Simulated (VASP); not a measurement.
# InP (P1) in VASP: a series of runs, part 2 of 2

VASP 6.6.1. The steps go on from the part before.

### Step 3. Single point, PBEsol

INCAR reads:

```
SYSTEM = InP
PREC = Accurate
ENCUT = 520
EDIFF = 1E-7
ISMEAR = -1
SIGMA = 0.02
LREAL = Auto
LASPH = .True.
NELM = 100
ALGO = Normal
ISIF = 2
LWAVE = .False.
LCHARG = .False.
GGA = PS
NBANDS = 86
```

KPOINTS reads:

```
Automatic mesh
0
Gamma
  2 2 2
  0 0 0
```

POSCAR reads:

```
InP
1.0
    0.0000000000      5.9076266870      5.9076266870
    5.9076266870      0.0000000000      5.9076266870
    5.9076266870      5.9076266870      0.0000000000
In P
8 8
Direct
    0.0011719596      0.0031908753     -0.0006197920
    0.0125683297     -0.0094704698      0.4975209430
   -0.0016131690      0.5056766716      0.0004966461
   -0.0117341538      0.4969289963      0.5018319804
    0.4953897995      0.0147328199     -0.0094213807
    0.5055569958     -0.0052938348      0.5092451097
    0.4990681802      0.4919419682      0.0119485377
    0.5008287011      0.5015337219      0.4899194132
    0.1228724390      0.1289561004      0.1247962234
    0.1351629922      0.1189693488      0.6193884099
    0.1236890106      0.6275031745      0.1223876420
    0.1227186548      0.6167994684      0.6260844153
    0.6230674677      0.1171817443      0.1390211406
    0.6375797253      0.1295686137      0.6227466959
    0.6199531037      0.6425262971      0.1065946671
    0.6103726066      0.6213098245      0.6355646182
```

Potentials or basis: VASP PAW PBE potentials, release 64 (In_d, P).

Started as:

```bash
$ cat potpaw_PBE.64/In_d/POTCAR potpaw_PBE.64/P/POTCAR > POTCAR
$ mpirun -np 1 vasp_std > vasp.out
```

OUTCAR:

```text
SYSTEM = InP
   PREC = Accurate
   ENCUT = 520
   EDIFF = 1E-7
   ISMEAR = -1
   LREAL = Auto
   LASPH = .True.
   NELM = 100
   ISIF = 2
   GGA = PS

 ion  position               nearest neighbor table
   1  0.001  0.003  0.999-   9 2.54  11 2.56  13 2.58  10 2.59
   2  0.013  0.991  0.498-  10 2.54   9 2.55  12 2.55  14 2.56
   3  0.998  0.506  0.000-  11 2.52  12 2.56   9 2.57  15 2.59
   4  0.988  0.497  0.502-  16 2.58  10 2.58  12 2.58  11 2.59
   5  0.495  0.015  0.991-  14 2.51  15 2.54   9 2.54  13 2.59
   6  0.506  0.995  0.509-  13 2.53  10 2.53  16 2.55  14 2.60
[... 8 lines left out ...]
  15  0.620  0.643  0.107-   7 2.51   5 2.54   3 2.59   8 2.62
  16  0.610  0.621  0.636-   6 2.55   8 2.56   7 2.57   4 2.58

  LATTYP: Found a face centered cubic cell.
 ALAT       =    11.8152533740

  Lattice vectors:

 A1 = (   0.0000000000,   5.9076266870,   5.9076266870)
 A2 = (   5.9076266870,   0.0000000000,   5.9076266870)
 A3 = (   5.9076266870,   5.9076266870,   0.0000000000)

Analysis of symmetry for initial positions (statically):
=====================================================================
 Subroutine PRICEL returns:
 Original cell was already a primitive cell.

 Routine SETGRP: Setting up the symmetry group for a
 face centered cubic supercell.

 Subroutine GETGRP returns: Found  1 space group operations
 (whereof  1 operations were pure point group operations)
 out of a pool of 48 trial point group operations.

The static configuration has the point symmetry C_1 .

Analysis of symmetry for dynamics (positions and initial velocities):
=====================================================================
 Subroutine PRICEL returns:
 Original cell was already a primitive cell.

 Routine SETGRP: Setting up the symmetry group for a
 face centered cubic supercell.

 Subroutine GETGRP returns: Found  1 space group operations
 (whereof  1 operations were pure point group operations)
 out of a pool of 48 trial point group operations.

The dynamic configuration has the point symmetry C_1 .

 Subroutine INISYM returns: Found  1 space group operations
 (whereof  1 operations are pure point group operations),
 and found     1 'primitive' translations

----------------------------------------------------------------------------------------

                                     Primitive cell

  volume of cell :     412.3530

  direct lattice vectors                    reciprocal lattice vectors
     0.000000000  5.907626687  5.907626687    -0.084636357  0.084636357  0.084636357
     5.907626687  0.000000000  5.907626687     0.084636357 -0.084636357  0.084636357
     5.907626687  5.907626687  0.000000000     0.084636357  0.084636357 -0.084636357

  length of vectors
     8.354645782  8.354645782  8.354645782     0.146594470  0.146594470  0.146594470

  position of ions in fractional coordinates (direct lattice)
     0.001171960  0.003190875  0.999380208
     0.012568330  0.990529530  0.497520943
     0.998386831  0.505676672  0.000496646
     0.988265846  0.496928996  0.501831980
     0.495389800  0.014732820  0.990578619
     0.505556996  0.994706165  0.509245110
[... 8 lines left out ...]
     0.619953104  0.642526297  0.106594667
     0.610372607  0.621309825  0.635564618

  ion indices of the primitive-cell ions
[... 49 lines left out ...]
  0.000000  0.000000  0.500000      1.000000
  0.500000  0.500000  0.500000      1.000000
  0.500000  0.500000  0.000000      1.000000
  0.000000  0.500000  0.500000      1.000000
  0.500000  0.000000  0.500000      1.000000
   k-points           NKPTS =      8   k-points in BZ     NKDIM =      8   number of bands    NBANDS=     86
   number of dos      NEDOS =    301   number of ions     NIONS =     16
   total plane-waves  NPLWV = 262144
   dimension x,y,z NGX =    64 NGY =   64 NGZ =   64
   dimension x,y,z NGXF=   128 NGYF=  128 NGZF=  128
   ions per type =               8   8
   NGX,Y,Z   is equivalent  to a cutoff of  12.74, 12.74, 12.74 a.u.
   NGXF,Y,Z  is equivalent  to a cutoff of  25.47, 25.47, 25.47 a.u.
 SYSTEM =  InP
   PREC   = accura    normal or accurate (medium, high low for compatibility)
   ISTART =      0    job   : 0-new  1-cont  2-samecut
   ICHARG =      2    charge: 1-file 2-atom 10-const
   ISPIN  =      1    spin polarized calculation?
   LNONCOLLINEAR =      F non collinear calculations
   LSORBIT =      F    spin-orbit coupling
   LASPH  =      T    aspherical Exc in radial PAW
   ENCUT  =  520.0 eV  38.22 Ry    6.18 a.u.  15.53 15.53 15.53*2*pi/ulx,y,z
   NELM   =    100;   NELMIN=  2; NELMDL= -5     # of ELM steps
   EDIFF  = 0.1E-06   stopping-criterion for ELM
   LREAL  =      T    real-space projection
   EDIFFG = 0.1E-05   stopping-criterion for IOM
   NSW    =      0    number of steps for IOM
   IBRION =     -1    ionic relax: 0-MD 1-quasi-New 2-CG
   NFREE  =      0    steps in history (QN), initial steepest desc. (CG)
   ISIF   =      2    stress and relaxation
   ISYM   =      2    0-nonsym 1-usesym 2-fastsym
   POTIM  = 0.5000    time-step for ionic-motion
   TEBEG  =    0.0;   TEEND  =   0.0 temperature during run
   PSTRESS=    0.0 pullay stress
   NELECT =     144.0000    total number of electrons
   NUPDOWN=      -1.0000    fix difference up-down
   EMIN   =  10.00;   EMAX   =-10.00  energy-range for DOS
   EFERMI =   0.00;   METHOD = LEGACY
   ISMEAR =    -1;   SIGMA  =   0.02  broadening in eV -4-tet -1-fermi 0-gaus
   EFERMI_NEDOS =   21; number of points for ismear=-14 and -15
   IALGO  =     38    algorithm
   IMIX   =      4    mixing-type and parameters
     AMIX     =   0.40;   BMIX     =  1.00
     AMIX_MAG =   1.60;   BMIX_MAG =  1.00
  volume/ion in A,a.u.               =      25.77       173.92
  Fermi-wavevector in a.u.,A,eV,Ry     =   1.152850  2.178570 18.082986  1.329062
  Thomas-Fermi vector in A             =   2.289498
   LORBIT       =      0    0 simple, 1 ext, 2 COOP (PROOUT), +10 PAW based schemes
   GGA     = PS    functional components
   LHFCALC =     F    Hartree Fock is set to
   AEXX    =    0.0000 exact exchange contribution
   IVDW    =     0    specifies the selected vdW correction
   LEPSILON=     F    determine dielectric tensor
   LRPA    =     F    only Hartree local field effects (RPA)
 non-spin polarized calculation
  energy-cutoff  :      520.00
  volume of cell :      412.35
 maximum number of plane-waves:     11094
 NGX is ok and might be reduce to    64
   NGX = 31   NGY = 31   NGZ = 31

 number of electron     144.0000002 magnetization

 Free energy of the ion-electron system (eV)
  ---------------------------------------------------
  ext. energy  EPLUGINS =         0.00000000
  ---------------------------------------------------
  free energy    TOTEN  =       -72.17079962 eV

  energy without entropy =      -72.17079729  energy(sigma->0) =      -72.17079845

 E-fermi :   5.1234     XC(G=0):  -9.3606

 val. band max:        4.8988147829   @ k =   0.0000   0.0000   0.0000
 cond. band min:       5.3408434129   @ k =   0.0000   0.0000   0.0000
 fundamental gap:      0.4420286301
 Fermi energy:         5.1233674940

 k-point     1 :       0.0000    0.0000    0.0000
  band No.  band energies     occupation
      1      -9.4590      2.00000
      2      -9.4562      2.00000
      3      -9.4451      2.00000
      4      -9.3908      2.00000
      5      -9.3879      2.00000
      6      -9.3827      2.00000
[... 685 lines left out ...]
     83       9.1133      0.00000
     84       9.1561      0.00000
 [bands above 84 left out]

------------------------ aborting loop because EDIFF is reached ----------------------------------------

  FORCE on cell =-STRESS in cart. coord.  units (eV):
  Direction    XX          YY          ZZ          XY          YZ          ZX
  --------------------------------------------------------------------------------------
  -------------------------------------------------------------------------------------
  Total       -2.0976215     -2.2757088     -2.2381216      0.1343915      0.0286548      0.4205585
  in kB       -8.1502061     -8.8421556     -8.6961123      0.5221714      0.1113367      1.6340595
  external PRESSURE =      -8.5628247 kB  Pullay stress =       0.0000000 kB

 VOLUME and BASIS-vectors are now :
 -----------------------------------------------------------------------------
  energy-cutoff  :      520.00
  volume of cell :      412.35
      direct lattice vectors                 reciprocal lattice vectors
     0.000000000  5.907626687  5.907626687    -0.084636357  0.084636357  0.084636357
     5.907626687  0.000000000  5.907626687     0.084636357 -0.084636357  0.084636357
     5.907626687  5.907626687  0.000000000     0.084636357  0.084636357 -0.084636357

 POSITION                                       TOTAL-FORCE (eV/Angst)
 -----------------------------------------------------------------------------------
      5.92282      5.91089      0.02577        -0.140698     -0.206856     -0.075952
      8.79085      3.01342      5.92593         0.031157      0.071854     -0.088222
      2.99028      5.90103      8.88545        -0.117313     -0.225082     -0.190193
      5.90031      8.80294      8.77398        -0.010783      0.018590      0.085506
      5.93900      8.77855      3.01361         0.235300      0.273241      0.003033
      8.88478      5.99507      8.86299         0.095602      0.226535      0.066980
[... 8 lines left out ...]
      4.42553      4.29217      7.45826         0.186681      0.725711     -0.153657
      7.42514      7.36053      7.27632        -0.227274      0.168897      0.210352
 -----------------------------------------------------------------------------------
    total drift:                               -0.036641      0.005283     -0.000165

  FREE ENERGIE OF THE ION-ELECTRON SYSTEM (eV)
  ---------------------------------------------------
  free  energy   TOTEN  =       -72.1707996176 eV

  energy  without entropy=      -72.1707972912  energy(sigma->0) =      -72.17079845
```

It took 6.3 min on 1 thread of AMD EPYC 9R45 (Zen 5), shared host; peak memory 0.6 GiB.

Results:

```
Free energy            : -72.1708 eV
Pressure               : -0.9 GPa
Largest force          : 0.765 eV/Å
Band gap on the k mesh : 0.44 eV
```

Forces on the atoms (eV/Å):
```
In  -0.141 -0.207 -0.076
In   0.031  0.072 -0.088
In  -0.117 -0.225 -0.190
In  -0.011  0.019  0.086
In   0.235  0.273  0.003
In   0.096  0.227  0.067
In  -0.195 -0.250 -0.139
In   0.076 -0.279  0.160
P    0.048 -0.099  0.097
P    0.493 -0.053 -0.148
P    0.277  0.239 -0.073
P   -0.156 -0.052  0.094
P   -0.275 -0.224  0.292
P   -0.321 -0.335 -0.141
P    0.187  0.726 -0.154
P   -0.227  0.169  0.210
```

Stress tensor (GPa, compression positive):
```
-0.82  0.05  0.16
 0.05 -0.88  0.01
 0.16  0.01 -0.87
```

Caveat: the k points lie up to 0.46 Å⁻¹ apart; semilocal functionals underestimate gaps, and a narrow one can read as zero; the PAW data sets were made with another functional, which shifts forces and pressure a little; spin-orbit coupling is left out, which moves the levels of the heavy elements. A hybrid or GW would open this gap; PBEsol tends to underestimate it.
